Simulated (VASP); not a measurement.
# K2NaCl3 (P-3m1) in VASP: single point with PBEsol

Aim: the single point of K2NaCl3 with PBEsol.

Program: VASP 6.6.1. These are calculated values, not measurements. Logs are shortened: lines on timing, memory, paths and dates and some standing lists are left out, and cuts for length are marked.

## Step 1: The cell of the first run

Symmetry: P-3m1, No. 164, trigonal system. Conventional cell: a = 4.274 Å, b = 4.274 Å, c = 10.571 Å, α = 90.00°, β = 90.00°, γ = 120.00°. K (site symmetry 3m) has 6 Cl at 3.10 to 3.11 Å and 3 Na at 4.20 Å and 6 K at 4.27 Å within 4.3 Å. Within 3.8 Å of Na (site symmetry -3m) lie 6 Cl at 2.89 Å. Within 4.0 Å of Cl (site symmetry 3m) lie 3 Na at 2.89 Å and 3 K at 3.10 Å and 3 Cl at 3.90 Å. Cl (site symmetry -3m) has 6 K at 3.11 Å within 4.1 Å.

## Step 2: Single point, PBEsol

The input, INCAR:

```
SYSTEM = K2NaCl3
PREC = Accurate ; ENCUT = 500
EDIFF = 1E-6 ; ISMEAR = 0
SIGMA = 0.1 ; LREAL = Auto
LASPH = .True. ; NELM = 120
ALGO = Normal ; ISIF = 2
LWAVE = .False. ; LCHARG = .False.
GGA = PS ; ISYM = -1
NBANDS = 84 ; GGA_COMPAT = .False.
```

The input, KPOINTS:

```
explicit points
2
Reciprocal
  0.25000000   0.25000000   0.00000000 2
  0.25000000   0.75000000   0.00000000 2
```

The input, POSCAR:

```
K2NaCl3
1.0
    6.4109589540     -3.7013688779      0.0000000000
   -6.4109589540     -3.7013688779      0.0000000000
    0.0000000000      0.0000000000    -10.5706740900
K Na Cl
6 3 9
Direct
    1.0000000000      0.3333333333      0.3209766100
    0.3333333333      1.0000000000      0.3209766100
    0.6666666667      0.6666666667      0.3209766100
    0.3333333333      0.3333333333      0.6790233900
    0.6666666667      1.0000000000      0.6790233900
    0.0000000000      0.6666666667      0.6790233900
    0.3333333333      0.6666666667      0.0000000000
    0.6666666667      0.3333333333      0.0000000000
    0.0000000000      0.0000000000      0.0000000000
    1.0000000000      0.3333333333      0.8570084000
    0.3333333333      1.0000000000      0.8570084000
    0.6666666667      0.6666666667      0.8570084000
    0.3333333333      0.3333333333      0.1429916000
    0.6666666667      1.0000000000      0.1429916000
    0.0000000000      0.6666666667      0.1429916000
    0.3333333333      0.6666666667      0.5000000000
    0.6666666667      0.3333333333      0.5000000000
    0.0000000000      0.0000000000      0.5000000000
```

Potentials or basis: VASP PAW PBE potentials, release 64 (K_sv, Na_pv, Cl).

Command:

```
$ cat potpaw_PBE.64/K_sv/POTCAR potpaw_PBE.64/Na_pv/POTCAR potpaw_PBE.64/Cl/POTCAR > POTCAR
$ mpirun -np 1 vasp_std > vasp.out
```

OUTCAR:

```text
SYSTEM = K2NaCl3
   PREC = Accurate
   ENCUT = 500
   EDIFF = 1E-6
   ISMEAR = 0
   LREAL = Auto
   LASPH = .True.
   NELM = 120
   ISIF = 2
   GGA = PS
   ISYM = -1

 ion  position               nearest neighbor table
   1  0.000  0.333  0.321-  13 3.10  14 3.10  15 3.10  17 3.11  18 3.11  16 3.11
   2  0.333  0.000  0.321-  13 3.10  15 3.10  14 3.10  16 3.11  18 3.11  17 3.11
   3  0.667  0.667  0.321-  14 3.10  15 3.10  13 3.10  18 3.11  17 3.11  16 3.11
   4  0.333  0.333  0.679-  10 3.10  11 3.10  12 3.10  18 3.11  17 3.11  16 3.11
   5  0.667  0.000  0.679-  12 3.10  10 3.10  11 3.10  17 3.11  18 3.11  16 3.11
   6  0.000  0.667  0.679-  12 3.10  11 3.10  10 3.10  16 3.11  18 3.11  17 3.11
   7  0.333  0.667  0.000-
   8  0.667  0.333  0.000-
   9  0.000  0.000  0.000-
  10  0.000  0.333  0.857-   4 3.10   5 3.10   6 3.10
  11  0.333  0.000  0.857-   4 3.10   6 3.10   5 3.10
  12  0.667  0.667  0.857-   5 3.10   6 3.10   4 3.10
  13  0.333  0.333  0.143-   1 3.10   2 3.10   3 3.10
  14  0.667  0.000  0.143-   3 3.10   1 3.10   2 3.10
  15  0.000  0.667  0.143-   3 3.10   2 3.10   1 3.10
  16  0.333  0.667  0.500-   2 3.11   6 3.11   5 3.11   1 3.11   3 3.11   4 3.11
  17  0.667  0.333  0.500-   1 3.11   5 3.11   2 3.11   6 3.11   3 3.11   4 3.11
  18  0.000  0.000  0.500-   1 3.11   2 3.11   5 3.11   6 3.11   3 3.11   4 3.11

IMPORTANT INFORMATION: All symmetrisations will be switched off!
NOSYMM: (Re-)initialisation of all symmetry stuff for point group C_1.

----------------------------------------------------------------------------------------

                                     Primitive cell

  volume of cell :     501.6699

  direct lattice vectors                    reciprocal lattice vectors
     6.410958954 -3.701368878  0.000000000     0.077991452 -0.135085158  0.000000000
    -6.410958954 -3.701368878  0.000000000    -0.077991452 -0.135085158  0.000000000
     0.000000000  0.000000000-10.570674090     0.000000000  0.000000000 -0.094601346

  length of vectors
     7.402737756  7.402737756 10.570674090     0.155982905  0.155982905  0.094601346

  position of ions in fractional coordinates (direct lattice)
     0.000000000  0.333333333  0.320976610
     0.333333333  0.000000000  0.320976610
     0.666666667  0.666666667  0.320976610
     0.333333333  0.333333333  0.679023390
     0.666666667  0.000000000  0.679023390
     0.000000000  0.666666667  0.679023390
[... 10 lines left out ...]
     0.666666667  0.333333333  0.500000000
     0.000000000  0.000000000  0.500000000

  ion indices of the primitive-cell ions
   primitive index   ion index
                 1           1
                 2           2
                 3           3
                 4           4
                 5           5
                 6           6
[... 10 lines left out ...]
                17          17
                18          18

----------------------------------------------------------------------------------------

 KPOINTS: explicit points

Read explicit list of k-points.

 Found      2 k-points:

 Following reciprocal coordinates:
            Coordinates               Weight
  0.250000  0.250000  0.000000      0.500000
  0.250000  0.750000  0.000000      0.500000
   k-points           NKPTS =      2   k-points in BZ     NKDIM =      2   number of bands    NBANDS=     84
   number of dos      NEDOS =    301   number of ions     NIONS =     18
   total plane-waves  NPLWV = 233280
   dimension x,y,z NGX =    54 NGY =   54 NGZ =   80
   dimension x,y,z NGXF=   108 NGYF=  108 NGZF=  160
   ions per type =               6   3   9
   NGX,Y,Z   is equivalent  to a cutoff of  12.13, 12.13, 12.58 a.u.
   NGXF,Y,Z  is equivalent  to a cutoff of  24.25, 24.25, 25.16 a.u.
 SYSTEM =  K2NaCl3
   PREC   = accura    normal or accurate (medium, high low for compatibility)
   ISTART =      0    job   : 0-new  1-cont  2-samecut
   ICHARG =      2    charge: 1-file 2-atom 10-const
   ISPIN  =      1    spin polarized calculation?
   LNONCOLLINEAR =      F non collinear calculations
   LSORBIT =      F    spin-orbit coupling
   LASPH  =      T    aspherical Exc in radial PAW
   ENCUT  =  500.0 eV  36.75 Ry    6.06 a.u.  13.50 13.50 19.27*2*pi/ulx,y,z
   NELM   =    120;   NELMIN=  2; NELMDL= -5     # of ELM steps
   EDIFF  = 0.1E-05   stopping-criterion for ELM
   LREAL  =      T    real-space projection
   EDIFFG = 0.1E-04   stopping-criterion for IOM
   NSW    =      0    number of steps for IOM
   IBRION =     -1    ionic relax: 0-MD 1-quasi-New 2-CG
   NFREE  =      0    steps in history (QN), initial steepest desc. (CG)
   ISIF   =      2    stress and relaxation
   ISYM   =     -1    0-nonsym 1-usesym 2-fastsym
   POTIM  = 0.5000    time-step for ionic-motion
   TEBEG  =    0.0;   TEEND  =   0.0 temperature during run
   PSTRESS=    0.0 pullay stress
   NELECT =     138.0000    total number of electrons
   NUPDOWN=      -1.0000    fix difference up-down
   EMIN   =  10.00;   EMAX   =-10.00  energy-range for DOS
   EFERMI =   0.00;   METHOD = LEGACY
   ISMEAR =     0;   SIGMA  =   0.10  broadening in eV -4-tet -1-fermi 0-gaus
   EFERMI_NEDOS =   21; number of points for ismear=-14 and -15
   IALGO  =     38    algorithm
   IMIX   =      4    mixing-type and parameters
     AMIX     =   0.40;   BMIX     =  1.00
     AMIX_MAG =   1.60;   BMIX_MAG =  1.00
  volume/ion in A,a.u.               =      27.87       188.08
  Fermi-wavevector in a.u.,A,eV,Ry     =   1.064703  2.011997 15.423464  1.133593
  Thomas-Fermi vector in A             =   2.200230
   LORBIT       =      0    0 simple, 1 ext, 2 COOP (PROOUT), +10 PAW based schemes
   GGA     = PS    functional components
   LHFCALC =     F    Hartree Fock is set to
   AEXX    =    0.0000 exact exchange contribution
   IVDW    =     0    specifies the selected vdW correction
   LEPSILON=     F    determine dielectric tensor
   LRPA    =     F    only Hartree local field effects (RPA)
 non-spin polarized calculation
 Gauss-broadening in eV      SIGMA  =   0.10
  energy-cutoff  :      500.00
  volume of cell :      501.67
 maximum number of plane-waves:     12765
 NGX is ok and might be reduce to    54
   NGX = 27   NGY = 27   NGZ = 39

 number of electron     137.9999981 magnetization

 Free energy of the ion-electron system (eV)
  ---------------------------------------------------
  ext. energy  EPLUGINS =         0.00000000
  ---------------------------------------------------
  free energy    TOTEN  =       -62.86759238 eV

  energy without entropy =      -62.86759238  energy(sigma->0) =      -62.86759238

 E-fermi :  -1.0464     XC(G=0):  -7.9525

 val. band max:       -1.5523630760   @ k =   0.2500   0.7500   0.0000
 cond. band min:       3.9199720960   @ k =   0.2500   0.7500   0.0000
 fundamental gap:      5.4723351720
 Fermi energy:        -1.0463920610

 k-point     1 :       0.2500    0.2500    0.0000
  band No.  band energies     occupation
      1     -28.5676      2.00000
      2     -28.5640      2.00000
      3     -28.5625      2.00000
      4     -28.5625      2.00000
      5     -28.5603      2.00000
      6     -28.5603      2.00000
[... 73 lines left out ...]
     80       6.4548      0.00000
     81       6.4548      0.00000

 k-point     2 :       0.2500    0.7500    0.0000
  band No.  band energies     occupation
      1     -28.5718      2.00000
      2     -28.5672      2.00000
      3     -28.5607      2.00000
      4     -28.5597      2.00000
      5     -28.5591      2.00000
      6     -28.5587      2.00000
[... 73 lines left out ...]
     80       6.4578      0.00000
     81       6.5053      0.00000
 [bands above 81 left out]

------------------------ aborting loop because EDIFF is reached ----------------------------------------

  FORCE on cell =-STRESS in cart. coord.  units (eV):
  Direction    XX          YY          ZZ          XY          YZ          ZX
  --------------------------------------------------------------------------------------
  -------------------------------------------------------------------------------------
  Total       -0.8950590     -0.8833759     -0.9919452      0.0000177      0.0032372      0.0000408
  in kB       -2.8585395     -2.8212272     -3.1679639      0.0000564      0.0103385      0.0001303
  external PRESSURE =      -2.9492436 kB  Pullay stress =       0.0000000 kB

 VOLUME and BASIS-vectors are now :
 -----------------------------------------------------------------------------
  energy-cutoff  :      500.00
  volume of cell :      501.67
      direct lattice vectors                 reciprocal lattice vectors
     6.410958954 -3.701368878  0.000000000     0.077991452 -0.135085158  0.000000000
    -6.410958954 -3.701368878  0.000000000    -0.077991452 -0.135085158  0.000000000
     0.000000000  0.000000000-10.570674090     0.000000000  0.000000000 -0.094601346

 POSITION                                       TOTAL-FORCE (eV/Angst)
 -----------------------------------------------------------------------------------
     -2.13699     -1.23379     -3.39294        -0.000010      0.000023     -0.030142
      2.13699     -1.23379     -3.39294        -0.000013      0.000012     -0.030152
      0.00000     -4.93516     -3.39294         0.000005      0.000005     -0.030147
      0.00000     -2.46758     -7.17773         0.000024     -0.000020      0.030155
      4.27397     -2.46758     -7.17773        -0.000015      0.000004      0.030139
     -4.27397     -2.46758     -7.17773        -0.000024     -0.000039      0.030145
[... 10 lines left out ...]
      2.13699     -3.70137     -5.28534         0.000002      0.000007     -0.000010
      0.00000      0.00000     -5.28534        -0.000013      0.000005      0.000003
 -----------------------------------------------------------------------------------
    total drift:                               -0.000032     -0.000021      0.000004

  FREE ENERGIE OF THE ION-ELECTRON SYSTEM (eV)
  ---------------------------------------------------
  free  energy   TOTEN  =       -62.8675923755 eV

  energy  without entropy=      -62.8675923755  energy(sigma->0) =      -62.86759238
```

Run time: 1.7 min. Hardware: 1 thread of Intel Xeon 6975P-C (Granite Rapids), shared host; peak memory 0.5 GiB.

Results:

```yaml
Free_energy: -62.8676 eV
Pressure: -0.3 GPa
Largest_force: 0.030 eV/Å
Band_gap_on_the_k_mesh: 5.47 eV
```

Forces in eV/Å, atoms in the order of the input:
```
K    0.000  0.000 -0.030
K    0.000  0.000 -0.030
K    0.000  0.000 -0.030
K    0.000  0.000  0.030
K    0.000  0.000  0.030
K    0.000  0.000  0.030
Na   0.000  0.000  0.000
Na   0.000  0.000  0.000
Na   0.000  0.000  0.000
Cl   0.000  0.000  0.019
Cl   0.000  0.000  0.019
Cl   0.000  0.000  0.019
Cl   0.000  0.000 -0.019
Cl   0.000  0.000 -0.019
Cl   0.000  0.000 -0.019
Cl   0.000  0.000  0.000
Cl   0.000  0.000  0.000
Cl   0.000  0.000  0.000
```

Levels at points of the mesh, in eV from the valence-band top:
```tsv
k point	band 67	band 68	band 69	band 70	band 71	band 72
(0.25, 0.25, 0.00)	-0.17	-0.09	-0.09	6.22	6.83	6.83
```

Caveat: the PAW data sets were made with another functional, which shifts forces and pressure a little; a shifted mesh leaves out Γ, where band edges can lie.
